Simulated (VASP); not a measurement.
# Cd14InTe16 (a cell with a defect) in VASP: settings compared

The runs below take Cd14InTe16 (a cell with a defect) through relaxation of the atoms, single point, with PBE, HSE06.

All numbers are computed with VASP 6.6.1; they aren't measurements. Logs are shortened: lines on timing, memory, paths and dates and some standing lists are left out, and cuts for length are marked.

## (1) Starting point

The cell holds a defect, 31 atoms: a = 11.470 Å, b = 11.470 Å, c = 11.470 Å, α = 109.47°, β = 109.47°, γ = 109.47°.

## (2) Relaxation of the atoms, PBE, collinear spin, ferromagnetic start

Contents of INCAR:

```
SYSTEM = Cd14InTe16
PREC = Normal ; ENCUT = 450
EDIFF = 1E-6 ; ISMEAR = 0
SIGMA = 0.01 ; LREAL = Auto
LASPH = .TRUE. ; NELM = 150
ALGO = Normal ; ISIF = 2
LWAVE = .FALSE. ; LCHARG = .FALSE.
ISPIN = 2 ; MAGMOM = 0 0 0 0 0 0 0 0 0 0 0 0 0 0 0 0.5 0 0 0 0.5 0 0.5 0 0 0 0 0 0 0 0 0.5
LORBIT = 11 ; GGA = PE
IBRION = 2 ; NSW = 70
EDIFFG = -0.025 ; AMIX = 0.2
BMIX = 1E-4 ; AMIX_MAG = 0.8
BMIX_MAG = 1E-4 ; ICORELEVEL = 1
NELECT = 278.0 ; ISYM = 0
LUSENCCL = .FALSE.
```

Contents of KPOINTS:

```
Automatic mesh
0
Monkhorst
  2 2 2
  0 0 0
```

Contents of POSCAR:

```
Cd14InTe16
1.0
    6.6222820000      6.6222820000      6.6222820000
   -6.6222820000     -6.6222820000      6.6222820000
    6.6222820000     -6.6222820000     -6.6222820000
Cd In Te
14 1 16
Direct
    0.2500000000      0.0000000000      0.7500000000
    0.0000000000      0.5000000000      0.5000000000
    0.2500000000      0.2500000000      0.5000000000
    0.5000000000      0.0000000000      0.5000000000
    0.5000000000      0.7500000000      0.7500000000
    0.0000000000      0.0000000000      0.0000000000
    0.0000000000      0.7500000000      0.2500000000
    0.2500000000      0.5000000000      0.2500000000
    0.5000000000      0.2500000000      0.2500000000
    0.7500000000      0.0000000000      0.2500000000
    0.7500000000      0.7500000000      0.5000000000
    0.2500000000      0.7500000000      0.0000000000
    0.5000000000      0.5000000000      0.0000000000
    0.7500000000      0.2500000000      0.0000000000
    0.7500000000      0.5000000000      0.7500000000
    0.2477262100      0.2427359600      0.7495810600
    0.5000000000      0.0000000000      0.7500000000
    0.2500000000      0.5000000000      0.5000000000
    0.5000000000      0.2500000000      0.5000000000
    0.7536346100      0.0035973300      0.4983445300
    0.7500000000      0.7500000000      0.7500000000
    0.0022893500      0.5011382700      0.7524413900
    0.2500000000      0.0000000000      0.0000000000
    0.2500000000      0.7500000000      0.2500000000
    0.5000000000      0.5000000000      0.2500000000
    0.7500000000      0.2500000000      0.2500000000
    0.0000000000      0.0000000000      0.2500000000
    0.0000000000      0.7500000000      0.5000000000
    0.5000000000      0.7500000000      0.0000000000
    0.7500000000      0.5000000000      0.0000000000
    0.0005580200      0.2488692800      0.0023102600
```

Potentials or basis: VASP PAW PBE potentials, release 64 (Cd, In_d, Te).

The run is started by

```
$ cat potpaw_PBE.64/Cd/POTCAR potpaw_PBE.64/In_d/POTCAR potpaw_PBE.64/Te/POTCAR > POTCAR
$ mpirun -np 1 vasp_std > vasp.out
```

OUTCAR:

```text
SYSTEM = Cd14InTe16
   PREC = Normal
   ENCUT = 450
   EDIFF = 1E-6
   ISMEAR = 0
   LREAL = Auto
   LASPH = .TRUE.
   NELM = 150
   ISIF = 2
   ISPIN = 2
   LORBIT = 11
   GGA = PE
   IBRION = 2
   NSW = 70
   EDIFFG = -0.025
   AMIX = 0.2
   AMIX_MAG = 0.8
   NELECT = 278.0
   ISYM = 0

 ion  position               nearest neighbor table
   1  0.250  0.000  0.750-  16 2.79  17 2.87  23 2.87  28 2.87
   2  0.000  0.500  0.500-  18 2.87  26 2.87  28 2.87  22 2.88
   3  0.250  0.250  0.500-  18 2.87  19 2.87  27 2.87  16 2.90
   4  0.500  0.000  0.500-  17 2.87  19 2.87  24 2.87  20 2.90
   5  0.500  0.750  0.750-  17 2.87  18 2.87  21 2.87  29 2.87
   6  0.000  0.000  0.000-  31 2.84  23 2.87  27 2.87  21 2.87
   7  0.000  0.750  0.250-  24 2.87  27 2.87  28 2.87  30 2.87
   8  0.250  0.500  0.250-  31 2.86  24 2.87  25 2.87  18 2.87
   9  0.500  0.250  0.250-  19 2.87  23 2.87  25 2.87  26 2.87
  10  0.750  0.000  0.250-  20 2.82  26 2.87  27 2.87  29 2.87
  11  0.750  0.750  0.500-  21 2.87  25 2.87  28 2.87  20 2.90
  12  0.250  0.750  0.000-  22 2.85  23 2.87  24 2.87  29 2.87
  13  0.500  0.500  0.000-  25 2.87  29 2.87  30 2.87  16 2.91
  14  0.750  0.250  0.000-  17 2.87  26 2.87  30 2.87  31 2.87
  15  0.750  0.500  0.750-  19 2.87  21 2.87  30 2.87  22 2.88
  16  0.248  0.243  0.750-   1 2.79   3 2.90  13 2.91
  17  0.500  0.000  0.750-   1 2.87   4 2.87   5 2.87  14 2.87
  18  0.250  0.500  0.500-   2 2.87   3 2.87   5 2.87   8 2.87
  19  0.500  0.250  0.500-   3 2.87   4 2.87   9 2.87  15 2.87
  20  0.754  0.004  0.498-  10 2.82  11 2.90   4 2.90
  21  0.750  0.750  0.750-   5 2.87   6 2.87  11 2.87  15 2.87
  22  0.002  0.501  0.752-  12 2.85  15 2.88   2 2.88
  23  0.250  0.000  0.000-   1 2.87   6 2.87   9 2.87  12 2.87
  24  0.250  0.750  0.250-   4 2.87   7 2.87   8 2.87  12 2.87
  25  0.500  0.500  0.250-   8 2.87   9 2.87  11 2.87  13 2.87
  26  0.750  0.250  0.250-   2 2.87   9 2.87  10 2.87  14 2.87
  27  0.000  0.000  0.250-   3 2.87   6 2.87   7 2.87  10 2.87
  28  0.000  0.750  0.500-   1 2.87   2 2.87   7 2.87  11 2.87
  29  0.500  0.750  0.000-   5 2.87  10 2.87  12 2.87  13 2.87
  30  0.750  0.500  0.000-   7 2.87  13 2.87  14 2.87  15 2.87
  31  0.001  0.249  0.002-   6 2.84   8 2.86  14 2.87

IMPORTANT INFORMATION: All symmetrisations will be switched off!
NOSYMM: (Re-)initialisation of all symmetry stuff for point group C_1.

----------------------------------------------------------------------------------------

                                     Primitive cell

  volume of cell :    1161.6706

  direct lattice vectors                    reciprocal lattice vectors
     6.622282000  6.622282000  6.622282000     0.075502674  0.000000000  0.075502674
    -6.622282000 -6.622282000  6.622282000     0.000000000 -0.075502674  0.075502674
     6.622282000 -6.622282000 -6.622282000     0.075502674 -0.075502674  0.000000000

  length of vectors
    11.470128886 11.470128886 11.470128886     0.106776906  0.106776906  0.106776906

  position of ions in fractional coordinates (direct lattice)
     0.250000000  0.000000000  0.750000000
     0.000000000  0.500000000  0.500000000
     0.250000000  0.250000000  0.500000000
     0.500000000  0.000000000  0.500000000
     0.500000000  0.750000000  0.750000000
     0.000000000  0.000000000  0.000000000
[... 23 lines left out ...]
     0.750000000  0.500000000  0.000000000
     0.000558020  0.248869280  0.002310260

  ion indices of the primitive-cell ions
   primitive index   ion index
                 1           1
                 2           2
                 3           3
                 4           4
                 5           5
                 6           6
[... 23 lines left out ...]
                30          30
                31          31

----------------------------------------------------------------------------------------

 KPOINTS: Automatic mesh

Automatic generation of k-mesh.
 Grid dimensions read from file:
 generate k-points for:    2    2    2

 Generating k-lattice:

  Cartesian coordinates                     Fractional coordinates (reciprocal lattice)
     0.037751337  0.000000000  0.037751337     0.500000000  0.000000000  0.000000000
     0.000000000 -0.037751337  0.037751337     0.000000000  0.500000000  0.000000000
     0.037751337 -0.037751337  0.000000000     0.000000000  0.000000000  0.500000000
[... 69 lines left out ...]
 Gauss-broadening in eV      SIGMA  =   0.01
  energy-cutoff  :      450.00
  volume of cell :     1161.67
 maximum number of plane-waves:     25324
   NGX = 39   NGY = 39   NGZ = 39

--------------------------------------- Ionic step        1  -------------------------------------------

 number of electron     277.9999032 magnetization       0.0009819

 number of electron     277.9999033 magnetization      -0.0000703

 Free energy of the ion-electron system (eV)
  ---------------------------------------------------
  ext. energy  EPLUGINS =         0.00000000
  ---------------------------------------------------
  free energy    TOTEN  =       -73.83164020 eV

  energy without entropy =      -73.83164020  energy(sigma->0) =      -73.83164020

------------------------ aborting loop because EDIFF is reached ----------------------------------------

  FORCE on cell =-STRESS in cart. coord.  units (eV):
  Direction    XX          YY          ZZ          XY          YZ          ZX
  --------------------------------------------------------------------------------------
  -------------------------------------------------------------------------------------
  Total        4.1457748      4.0218504      3.4917002     -0.2987568     -0.0195175     -0.2955087
  in kB        5.7178569      5.5469403      4.8157566     -0.4120457     -0.0269185     -0.4075660
  external PRESSURE =       5.3601846 kB  Pullay stress =       0.0000000 kB
[... 180 lines left out ...]
  FREE ENERGIE OF THE ION-ELECTRON SYSTEM (eV)
  ---------------------------------------------------
  free  energy   TOTEN  =       -74.0968660135 eV

  energy  without entropy=      -74.0968660135  energy(sigma->0) =      -74.09686601

[... ionic steps 4 to 43 ...]

--------------------------------------- Ionic step       44  -------------------------------------------

 number of electron     278.0000073 magnetization      -0.0000000

 number of electron     278.0000073 magnetization       0.0000000
[... 127 lines left out ...]
--------------------------------------- Ionic step       46  -------------------------------------------

 number of electron     278.0000073 magnetization      -0.0000000

 Free energy of the ion-electron system (eV)
  ---------------------------------------------------
  ext. energy  EPLUGINS =         0.00000000
  ---------------------------------------------------
  free energy    TOTEN  =       -74.33020355 eV

  energy without entropy =      -74.33020355  energy(sigma->0) =      -74.33020355

 the core state eigenenergies are
   1-  1s -26513.9618  2s  -3931.1253  2p  -3526.3808  3s   -727.9966  3p   -595.2858
       3d   -387.7365  4s   -100.1778  4p    -61.2359
   2-  1s -26514.0282  2s  -3931.1917  2p  -3526.4472  3s   -728.0628  3p   -595.3521
       3d   -387.8027  4s   -100.2435  4p    -61.3015
   3-  1s -26513.9915  2s  -3931.1555  2p  -3526.4110  3s   -728.0264  3p   -595.3157
       3d   -387.7664  4s   -100.2069  4p    -61.2649
   4-  1s -26513.9976  2s  -3931.1618  2p  -3526.4173  3s   -728.0325  3p   -595.3217
       3d   -387.7725  4s   -100.2126  4p    -61.2706
   5-  1s -26514.0860  2s  -3931.2506  2p  -3526.5059  3s   -728.1222  3p   -595.4115
       3d   -387.8621  4s   -100.3039  4p    -61.3620
   6-  1s -26513.9905  2s  -3931.1542  2p  -3526.4097  3s   -728.0247  3p   -595.3140
       3d   -387.7647  4s   -100.2047  4p    -61.2626
   7-  1s -26514.0867  2s  -3931.2509  2p  -3526.5063  3s   -728.1225  3p   -595.4117
       3d   -387.8624  4s   -100.3041  4p    -61.3622
   8-  1s -26513.9617  2s  -3931.1257  2p  -3526.3811  3s   -727.9968  3p   -595.2861
       3d   -387.7368  4s   -100.1778  4p    -61.2359
   9-  1s -26514.0869  2s  -3931.2510  2p  -3526.5064  3s   -728.1225  3p   -595.4118
[... 31 lines left out ...]
  25-  1s -31613.4144  2s  -4840.9888  2p  -4344.3856  3s   -957.1933  3p   -795.8512
       3d   -552.1027  4s   -156.6783  4p   -106.7145  4d    -34.0286
  26-  1s -31613.4265  2s  -4841.0007  2p  -4344.3975  3s   -957.2049  3p   -795.8628
       3d   -552.1144  4s   -156.6894  4p   -106.7256  4d    -34.0395
  27-  1s -31613.4137  2s  -4840.9880  2p  -4344.3848  3s   -957.1923  3p   -795.8502
       3d   -552.1017  4s   -156.6770  4p   -106.7132  4d    -34.0271
  28-  1s -31613.4179  2s  -4840.9922  2p  -4344.3890  3s   -957.1965  3p   -795.8544
       3d   -552.1059  4s   -156.6812  4p   -106.7174  4d    -34.0313
  29-  1s -31613.4264  2s  -4841.0006  2p  -4344.3974  3s   -957.2046  3p   -795.8625
       3d   -552.1141  4s   -156.6888  4p   -106.7250  4d    -34.0387
  30-  1s -31613.6579  2s  -4841.2300  2p  -4344.6271  3s   -957.4309  3p   -796.0889
       3d   -552.3407  4s   -156.9105  4p   -106.9462  4d    -34.2587
  31-  1s -31613.0927  2s  -4840.6643  2p  -4344.0616  3s   -956.8663  3p   -795.5243
       3d   -551.7759  4s   -156.3488  4p   -106.3851  4d    -33.7012

 E-fermi :   1.7632     XC(G=0):  -8.2213

 val. band max:        1.6672936016   @ k =   0.2500   0.2500   0.2500
 cond. band min:       3.2221971443   @ k =   0.2500   0.2500   0.2500
 fundamental gap:      1.5549035428
 Fermi energy:         1.7631510519

 spin component 1

 k-point     1 :       0.2500    0.2500    0.2500
  band No.  band energies     occupation
      1     -12.6710      1.00000
      2     -12.6670      1.00000
      3     -12.6571      1.00000
      4     -12.5887      1.00000
      5     -12.5836      1.00000
      6      -8.9872      1.00000
[... 605 lines left out ...]
    150       4.8657      0.00000
    151       4.8819      0.00000
 Fermi energy:         1.7631510519

 spin component 2

 k-point     1 :       0.2500    0.2500    0.2500
  band No.  band energies     occupation
      1     -12.6710      1.00000
      2     -12.6670      1.00000
      3     -12.6571      1.00000
      4     -12.5887      1.00000
      5     -12.5836      1.00000
      6      -8.9872      1.00000
[... 605 lines left out ...]
    150       4.8657      0.00000
    151       4.8819      0.00000
 [bands above 151 left out]

------------------------ aborting loop because EDIFF is reached ----------------------------------------

  FORCE on cell =-STRESS in cart. coord.  units (eV):
  Direction    XX          YY          ZZ          XY          YZ          ZX
  --------------------------------------------------------------------------------------
  -------------------------------------------------------------------------------------
  Total        1.7118652      1.8528527      1.7881106      0.4446101      0.1250752      0.1014284
  in kB        2.3610063      2.5554564      2.4661641      0.6132068      0.1725038      0.1398901
  external PRESSURE =       2.4608756 kB  Pullay stress =       0.0000000 kB
[... 46 lines left out ...]
  FREE ENERGIE OF THE ION-ELECTRON SYSTEM (eV)
  ---------------------------------------------------
  free  energy   TOTEN  =       -74.3302035513 eV

  energy  without entropy=      -74.3302035513  energy(sigma->0) =      -74.33020355

 reached required accuracy - stopping structural energy minimisation

 total charge

# of ion       s       p       d       tot
------------------------------------------
    1        0.467   0.275   9.533  10.275
    2        0.465   0.277   9.533  10.274
    3        0.468   0.275   9.533  10.276
    4        0.470   0.275   9.533  10.277
    5        0.465   0.279   9.533  10.277
    6        0.469   0.274   9.533  10.275
[... 23 lines left out ...]
   30        1.361   2.015   0.016   3.393
   31        1.373   1.999   0.018   3.390
--------------------------------------------------
tot         29.176  36.761 143.606 209.543

 magnetization (x)

# of ion       s       p       d       tot
------------------------------------------
    1       -0.000  -0.000   0.000  -0.000
    2       -0.000  -0.000   0.000  -0.000
    3       -0.000  -0.000   0.000  -0.000
    4       -0.000  -0.000   0.000  -0.000
    5       -0.000  -0.000   0.000  -0.000
    6       -0.000  -0.000   0.000  -0.000
[... 23 lines left out ...]
   30       -0.000  -0.000  -0.000  -0.000
   31       -0.000   0.000  -0.000   0.000
--------------------------------------------------
tot         -0.000   0.000   0.000   0.000
```

Wall time 2.3 h (1 × NVIDIA H100 80GB with 1 thread of AMD EPYC 7R13 (Zen 3), shared host); peak memory 2 GiB.

What came out:

- Free energy: -74.3302 eV
- Energy gained by relaxing: 16.1 meV/atom
- Ionic steps: 46
- Largest force after relaxing: 0.020 eV/Å
- Net moment: 0.00 μB per cell
- Valence electrons inside the program's atomic spheres: Cd 10.28, 10.27; In 11.32; Te 3.39, 3.40, 3.38

Forces in eV/Å, atoms in the order of the input:
```
Cd  -0.004  0.002 -0.001
Cd   0.000 -0.004  0.004
Cd   0.002  0.002 -0.001
Cd   0.002 -0.002  0.001
Cd   0.002  0.003 -0.002
Cd   0.003  0.003 -0.001
Cd  -0.004  0.009  0.006
Cd   0.000 -0.001  0.001
Cd  -0.001  0.003 -0.001
Cd  -0.003 -0.002  0.003
Cd  -0.004  0.000 -0.005
Cd  -0.001  0.000  0.002
Cd   0.001  0.002  0.000
Cd   0.005  0.003 -0.001
In   0.001 -0.004 -0.002
Te   0.006 -0.009 -0.013
Te   0.005 -0.007  0.009
Te  -0.008 -0.001 -0.002
Te  -0.010 -0.001 -0.005
Te  -0.001  0.009  0.013
Te   0.007 -0.007 -0.009
Te  -0.013 -0.004  0.003
Te   0.001  0.004 -0.006
Te   0.007  0.013  0.013
Te   0.009 -0.004 -0.002
Te   0.008 -0.001  0.005
Te  -0.003 -0.014  0.000
Te   0.007  0.006 -0.013
Te  -0.007  0.004 -0.008
Te  -0.012 -0.003  0.009
Te   0.002  0.000  0.002
```

Step by step:
```
step  energy change (eV)  largest force (eV/Å)  pressure (GPa)
   1              0.0000                0.5961            0.54
   3             -0.2652                0.4702            0.70
   5             -0.3210                0.3568            0.58
   7             -0.2917                0.7632            0.35
   9             -0.4601                0.2862            0.34
  11             -0.4458                0.3006            0.10
  13             -0.4797                0.1784            0.24
  15             -0.4915                0.0844            0.22
  17             -0.4940                0.0816            0.22
  19             -0.4959                0.0689            0.23
  21             -0.4964                0.0834            0.23
  23             -0.4970                0.0915            0.23
  25             -0.4975                0.0918            0.23
  27             -0.4977                0.0925            0.23
  29             -0.4979                0.0821            0.24
  31             -0.4981                0.0626            0.24
  33             -0.4982                0.0625            0.24
  35             -0.4983                0.0378            0.25
  37             -0.4983                0.0491            0.24
  39             -0.4984                0.0677            0.24
  41             -0.4985                0.0359            0.24
  43             -0.4985                0.0272            0.25
  45             -0.4985                0.0324            0.25
  46             -0.4986                0.0200            0.25
```

Final structure:
```
Cd In Te
1.0
     6.62228    6.62228    6.62228
    -6.62228   -6.62228    6.62228
     6.62228   -6.62228   -6.62228
Cd In Te
14 1 16
Direct
  0.25413 0.01220 0.75025
  0.99862 0.50323 0.50806
  0.25253 0.25181 0.51564
  0.51140 0.99184 0.49810
  0.49580 0.74777 0.74993
  0.00549 0.01629 0.00976
  0.00398 0.75416 0.25179
  0.23491 0.48506 0.23918
  0.50279 0.25302 0.24884
  0.74590 0.99602 0.26085
  0.74604 0.75674 0.49006
  0.24090 0.74572 0.99248
  0.48675 0.48621 0.98468
  0.76340 0.24425 0.00189
  0.75960 0.50364 0.74984
  0.22711 0.24801 0.75000
  0.50172 0.00020 0.75021
  0.24715 0.49726 0.49899
  0.50353 0.25012 0.50346
  0.77293 0.02091 0.52295
  0.75189 0.75163 0.74953
  0.99793 0.48273 0.75050
  0.25007 0.00160 0.99986
  0.25128 0.74818 0.24925
  0.49667 0.49991 0.24641
  0.75228 0.24933 0.25092
  0.00069 0.00360 0.25420
  0.00035 0.75185 0.50038
  0.49827 0.74837 0.00096
  0.75006 0.49679 0.99661
  0.00002 0.24790 0.97709
```

Levels at points of the mesh, in eV from the valence-band top:
Spin up:
```tsv
k point	band 135	band 136	band 137	band 138	band 139	band 140	band 141	band 142	band 143	band 144
(0.25, 0.25, 0.25)	-0.23	-0.23	-0.12	-0.03	0.00	1.55	1.97	1.98	2.15	2.55
```
Spin down:
```
           k point  band 136  band 137  band 138  band 139  band 140  band 141  band 142  band 143
(0.25, 0.25, 0.25)     -0.23     -0.12     -0.03      0.00      1.55      1.97      1.98      2.15
```

Core levels (eV, on the scale of the bands):
```tsv
atom	levels
1 Cd	1s -26514.0, 2s -3931.1, 2p -3526.4, 3s -728.0, 3p -595.3, 3d -387.7, 4s -100.2, 4p -61.2
2 Cd	1s -26514.0, 2s -3931.2, 2p -3526.4, 3s -728.1, 3p -595.4, 3d -387.8, 4s -100.2, 4p -61.3
3 Cd	1s -26514.0, 2s -3931.2, 2p -3526.4, 3s -728.0, 3p -595.3, 3d -387.8, 4s -100.2, 4p -61.3
4 Cd	1s -26514.0, 2s -3931.2, 2p -3526.4, 3s -728.0, 3p -595.3, 3d -387.8, 4s -100.2, 4p -61.3
5 Cd	1s -26514.1, 2s -3931.3, 2p -3526.5, 3s -728.1, 3p -595.4, 3d -387.9, 4s -100.3, 4p -61.4
6 Cd	1s -26514.0, 2s -3931.2, 2p -3526.4, 3s -728.0, 3p -595.3, 3d -387.8, 4s -100.2, 4p -61.3
```

Caveat: the cell is charged against a uniform background, so pressure and absolute levels hang on convention. The run has no spin-orbit coupling, so splittings on Te are missing.

[end of part 1 of 2]
